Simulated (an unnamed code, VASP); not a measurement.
# InS in two plane-wave programs, part 2 of 2

Wanted: the spread between two codes on one cell, functional and k mesh. The cell is taken from a series of runs on this material, whose earlier steps may have relaxed, scaled, displaced or heated it; both programs get it as it stands.

VASP 6.6.1 and the unnamed code.

So far: The starting structure; VASP: dielectric response, PBEsol.

## Step 3: unnamed code: dielectric response, PBEsol

Level of this step: the unnamed code beside VASP: Kohn-Sham DFT, plane waves, PBEsol (unnamed code).

The unnamed code runs on its default PAW (the set named soft_2) files.

The same cell, functional and mesh now go to the unnamed code, which takes its cutoff from its data sets.

File input.yaml:

```yaml
crystal:
  lattice:
    - [4.3685539722, 0.0, 0.0]
    - [0.0, 10.6972346391, 0.0]
    - [0.0, 0.0, 3.9494114045]
  atoms:
    - { symbol: In, position: [0.3803402496, 0.6199758549, 0.5] }
    - { symbol: In, position: [0.6196597504, 0.3800241451, 0.5] }
    - { symbol: In, position: [0.8803402496, 0.8800241451, 0.0] }
    - { symbol: In, position: [0.1196597504, 0.1199758549, 0.0] }
    - { symbol: S, position: [0.5101082086, 0.8493009135, 0.5] }
    - { symbol: S, position: [0.4898917914, 0.1506990865, 0.5] }
    - { symbol: S, position: [0.0101082086, 0.6506990865, 0.0] }
    - { symbol: S, position: [0.9898917914, 0.3493009135, 0.0] }
kpoints:
  mp_grid: { grid: [5, 2, 6] }
scf:
  occupations: { method: fixed }
hamiltonian:
  xc: pbesol
  pseudopotentials: { kind: paw }
dielectric: {}
```

Run with:

```console
dft run input.yaml --threads 4 --pin off --max-ram 16384MiB --backend cpu --events-out ev --progress --plain --runs-dir out
```

Numbers of over 12 decimals in the logs are rounded to 6 here.

The program printed:

```text
Engine: dft, aarch64-unknown-linux-gnu
Pseudopotentials: kind: paw
Pseudopotential: In, paw, valence charge 13, recommended cutoff 420 eV (normal), In.paw
Pseudopotential: S, paw, valence charge 6, recommended cutoff 420 eV (normal), S.paw
Functional definition: PBEsol
  exchange = pbesol_x
  correlation = pbesol_c
Crystal: 8 atoms, lattice volume = 184.562 Å³
Basis set: ecut = 420 eV, 3629 PW (Γ), exchange–correlation on 60×144×60 points (8 copies of the dense FFT grid, shifted against one another)
Bands: 46, of which v1, the nominal top of the filled ones, is band 38 counted from 1 (37 counted from 0)
Symmetry: 8 space group operations
k-points: 32 of 60 (irreducible under 1 space group operation, time reversal used)
Non-local potential: In, projectors of the file, l = 0: 2, l = 1: 2, l = 2: 2, l = 3: 2
Non-local potential: S, projectors of the file, l = 0: 2, l = 1: 2, l = 2: 2
PAW form: soft (Blöchl's): semilocal exchange-correlation on the pseudo side does not see the compensation charge
PAW frozen core: In, regenerated for the run's functional, and the local potential with it (the file was generated under x = pbe(κ = 0.804, μ = 0.219515), c = pbe(β = 0.066725))
PAW frozen core: S, regenerated for the run's functional, and the local potential with it (the file was generated under x = pbe(κ = 0.804, μ = 0.219515), c = pbe(β = 0.066725))
PAW one-centre angular grid: In, 590 points (default); XC on 64 Gauss nodes
PAW one-centre angular grid: S, 110 points (default); XC on 64 Gauss nodes
Initial density: superposition of atomic densities (neutral atoms: chi_scale 0, normalization atom), corrected by the library's trained network
Initial wavefunctions: pseudopotential atomic-orbital guess
Functional: x = pbesol(κ = 0.804, μ = 0.123457), c = pbesol(β = 0.046)
SCF iter   1: F=—  HF=-25645.512800 eV  |F-HF|=—  |Δ(HF+E_count)|=         —  Δρ=6.74e-3  dr2=1.48e-1  ethr=1.77e-3  ⟨swp⟩=4.9  Hψ=4827  notcnv=0  defer=187
preconditioner: auto → Resta (q_TF=auto, 2.353 Å⁻¹)  ε∞=4.2  [insulator: Δε(μ)=1.133 eV  Ē_g=13.353 eV  n_scr=44 (ndim 8)  ℏωp=23.8 eV  f_vac=0.000  ε∞_Penn≈4.2]
SCF iter   2: F=—  HF=-25645.473726 eV  |F-HF|=—  |Δ(HF+E_count)|=   3.91e-2  Δρ=2.23e-3  dr2=1.41e-2  ethr=1.95e-4  ⟨swp⟩=2.6  Hψ=2158  notcnv=0  defer=192
SCF iter   3: F=—  HF=-25645.470124 eV  |F-HF|=—  |Δ(HF+E_count)|=   3.60e-3  Δρ=5.50e-4  dr2=5.54e-4  ethr=1.86e-5  ⟨swp⟩=3.0  Hψ=2495  notcnv=0  defer=192
SCF iter   4: F=—  HF=-25645.470185 eV  |F-HF|=—  |Δ(HF+E_count)|=   6.14e-5  Δρ=1.39e-4  dr2=4.48e-5  ethr=7.29e-7  ⟨swp⟩=2.3  Hψ=1878  notcnv=0  defer=192
SCF iter   5: F=—  HF=-25645.470196 eV  |F-HF|=—  |Δ(HF+E_count)|=   1.02e-5  Δρ=3.76e-5  dr2=2.68e-6  ethr=5.90e-8  ⟨swp⟩=2.2  Hψ=2452  notcnv=0  defer=121
SCF iter   6: F=—  HF=-25645.470199 eV  |F-HF|=—  |Δ(HF+E_count)|=   3.59e-6  Δρ=6.99e-6  dr2=9.76e-8  ethr=3.53e-9  ⟨swp⟩=2.0  Hψ=1828  notcnv=0  defer=96
SCF iter   7: F=—  HF=-25645.470199 eV  |F-HF|=—  |Δ(HF+E_count)|=   5.13e-8  Δρ=2.11e-6  dr2=8.93e-9  ethr=1.28e-10  ⟨swp⟩=2.0  Hψ=2594  notcnv=0  defer=96
SCF iter   8: F=—  HF=-25645.470199 eV  |F-HF|=—  |Δ(HF+E_count)|=   2.99e-9  Δρ=3.96e-7  dr2=3.77e-10  ethr=1.18e-11  ⟨swp⟩=2.0  Hψ=2594  notcnv=0  defer=96
SCF iter   9: F=-25645.470199 eV  HF=-25645.470199 eV  |F-HF|=1.09e-11  |Δ(HF+E_count)|=  1.82e-10  Δρ=8.46e-8  dr2=2.00e-11  ethr=1.00e-12  ⟨swp⟩=10.4  Hψ=5352  notcnv=0
SCF 1 converged in 9 iterations: F = -25645.470199 eV  dr2 = 2.00e-11
  greatest PAW one-centre occupation: 0.983 electrons in one spin orbital (limit 2), on the In atom at site 1 (counted from 0), in its partial waves of l = 2
NSCF: frozen V_eff on 4 k-points
DFPT response loops at Γ: preconditioner auto → Resta (q_TF=auto, 2.353 Å⁻¹)  ε∞=7.1 (no band partly filled); β = 1.00, the filter's whole step (`scf.mixing.beta` (0.50) is not read by the response loops at its default; to damp them type it under 1.00, their step now; it binds the ground state too); Broyden in place of MSR1
── the response to a field inside a basis, on 12×6×12 k-points: an SCF that follows is theirs, and a resumed run solves both again ──
Bands: 39, of which v1, the nominal top of the filled ones, is band 38 counted from 1 (37 counted from 0)
k-points: 108 of 864
Initial density: handed on by an earlier stage of this run
Initial wavefunctions: pseudopotential atomic-orbital guess (no wavefunctions were taken with the density)
Eigensolver: Dense (108 Hₖ)
SCF iter   1: F=—  HF=-25645.300248 eV  |F-HF|=—  |Δ(HF+E_count)|=         —  Δρ=3.79e-4  dr2=9.24e-5  ethr=1.00e-1
preconditioner: auto → Resta (q_TF=auto, 2.353 Å⁻¹)  ε∞=5.1  [insulator: Δε(μ)=0.952 eV  Ē_g=11.713 eV  n_scr=44 (ndim 8)  ℏωp=23.8 eV  f_vac=0.000  ε∞_Penn≈5.1]
SCF iter   2: F=—  HF=-25645.300282 eV  |F-HF|=—  |Δ(HF+E_count)|=   3.40e-5  Δρ=2.03e-4  dr2=2.83e-5  ethr=1.22e-7
SCF iter   3: F=—  HF=-25645.300299 eV  |F-HF|=—  |Δ(HF+E_count)|=   1.70e-5  Δρ=2.24e-5  dr2=7.16e-7  ethr=3.72e-8
SCF iter   4: F=-25645.300299 eV  HF=-25645.300299 eV  |F-HF|=1.91e-8  |Δ(HF+E_count)|=   1.37e-7  Δρ=4.55e-6  dr2=4.11e-8  ethr=9.41e-10
SCF 1 converged in 4 iterations: F = -25645.300299 eV  dr2 = 4.11e-8
  greatest PAW one-centre occupation: 0.983 electrons in one spin orbital (limit 2), on the In atom at site 0 (counted from 0), in its partial waves of l = 2
DFPT response loops at Γ: preconditioner auto → Resta (q_TF=auto, 2.353 Å⁻¹)  ε∞=7.9 (no band partly filled); β = 1.00, the filter's whole step (`scf.mixing.beta` (0.50) is not read by the response loops at its default; to damp them type it under 1.00, their step now; it binds the ground state too); Broyden in place of MSR1
SCF converged after 9 iterations
Free energy (F): -25645.470199 eV
Harris-Foulkes:  -25645.470199 eV  (|F-HF|=1.09e-11)
Internal energy: -25645.470199 eV  (E = F + TS)
E sigma→0 (E₀):  -25645.470199 eV
Fermi energy:    7.779436 eV
--- Per-component energies (eV) ---
  E_band       = -158.365134
  E_kinetic    = 1398.443855
  E_local      = -5312.157116  (includes V_loc(G=0)·N_el)
  E_nonlocal   = 1590.390737
  E_hartree    = 2073.259229
  E_xc         = -1237.271533
  E_vxc        = -747.673035  (∫ρ·V_xc dr)
  E_paw        = -18674.832679  (= ΣΔE_a)
  E_vpaw       = -1233.888142  (= ΣTr[D̂ρ^β])
  E_aug_tail   = 0.000108  (compensation charges beyond the density's cutoff)
  E_ewald      = -5484.494208
  E_core_change = 1.191407  (= ΣΔE_core)
  E_smearing   = -0.000000  (= −TS)
  E_closure    = -0.000000  (closes the sum)
  Σ components = -25645.470199   (vs F -25645.470199, Δ=0.00e0)
--- Band table (eV; the first three rows and the last of 32) ---
  k-point 0: bands = [... 34 lower, 5.9980, 6.5081, 6.5298, 7.0659, 8.9685, 10.2384, 10.7643, 11.0463, ... 4 higher]
  k-point 1: bands = [... 34 lower, 6.2927, 6.4917, 6.6224, 6.8995, 9.5659, 10.2715, 10.9481, 11.2749, ... 4 higher]
  k-point 2: bands = [... 34 lower, 6.2778, 6.5106, 6.5324, 7.0939, 9.6919, 10.3513, 10.6104, 11.1080, ... 4 higher]
  k-point 31: bands = [... 34 lower, 6.3155, 6.3155, 7.1928, 7.1928, 9.8862, 9.8862, 10.7775, 10.7775, ... 4 higher]
--- Dielectric response (ions clamped): 3 representative field directions + reference, inside a basis on a mesh of 864 k-points (Σ response iterations 15) ---
  ε∞ (high-frequency dielectric tensor):
        9.277979     0.000000     0.000000
        0.000000    12.810118     0.000000
        0.000000     0.000000     9.469530
  Born effective charges Z* (e; rows j = field, columns β = displacement):
    site 0:
         2.58013    0.45882    0.00000
        -0.33616    2.79312    0.00000
         0.00000    0.00000    2.99302
    site 1:
         2.58013    0.45882    0.00000
        -0.33616    2.79312    0.00000
         0.00000    0.00000    2.99302
    site 2:
         2.58013   -0.45882    0.00000
         0.33616    2.79312    0.00000
         0.00000    0.00000    2.99302
    site 3:
         2.58013   -0.45882    0.00000
         0.33616    2.79312    0.00000
         0.00000    0.00000    2.99302
    site 4:
        -2.58013   -0.59029    0.00000
        -0.43125   -2.79312    0.00000
         0.00000    0.00000   -2.99302
    site 5:
        -2.58013   -0.59029    0.00000
        -0.43125   -2.79312    0.00000
         0.00000    0.00000   -2.99302
    site 6:
        -2.58013    0.59029    0.00000
         0.43125   -2.79312    0.00000
         0.00000    0.00000   -2.99302
    site 7:
        -2.58013    0.59029    0.00000
         0.43125   -2.79312    0.00000
         0.00000    0.00000   -2.99302
  Z* charge neutrality: 4.422e-2 e pre-enforcement
  solved inside a basis spanned on kpoints, on 12×6×12 k-points, its susceptibility summed on 14×6×16: ε∞ is read to err by 9.4e-2, Z* by 2.4e-2 e (field_mesh: kpoints solves on kpoints); Z* is corrected for what the basis lacks
```

Wall time 2.1 min (4 threads of Arm Neoverse V2, shared host); peak memory 1.9 GiB.

## Step 4: Differences

Known differences besides the potentials themselves: fixed occupations in the unnamed code, narrow Gaussian smearing in VASP; VASP's response is taken on the typed mesh, the unnamed code refines its own for the field response alone; the cutoff is 420 eV in the unnamed code and 400 eV in VASP; the unnamed code makes its cores anew for this functional, VASP keeps those of its PBE data sets. Total energies have different zeros and are not compared.

Compared:

```tsv
quantity	unnamed code	VASP	difference
ε∞ xx	9.28	9.61	-3.49 %
ε∞ yy	12.81	12.94	-1.02 %
ε∞ zz	9.47	9.49	-0.17 %
```

## Step 5: Outcome

| Quantity | Value |
| --- | --- |
| difference in ε∞ xx (dielectric response, PBEsol) | -3.5 % |

The difference in ε∞ xx is -3.5 % (dielectric response, PBEsol), within the 5 % picked in this series as the mark of a large difference. Such differences can come from data sets, numerical settings and the points named under the comparisons, not from the functional's error against experiment.

[Lines on the potential files, build, host, timing and source positions are cut from VASP's logs without a mark.]

[Logs are printed without paths, hosts, clocks, repeated set-up lines and the standing remarks that a program may print on its own settings, such as how far it seeks lower states.]

[Hosts, paths, dates, database ids (printed as entryN), source tags and the programs' standing remarks are cut or masked in the printed files.]

[VASP runs that did not converge can be left out without a line of their own.]
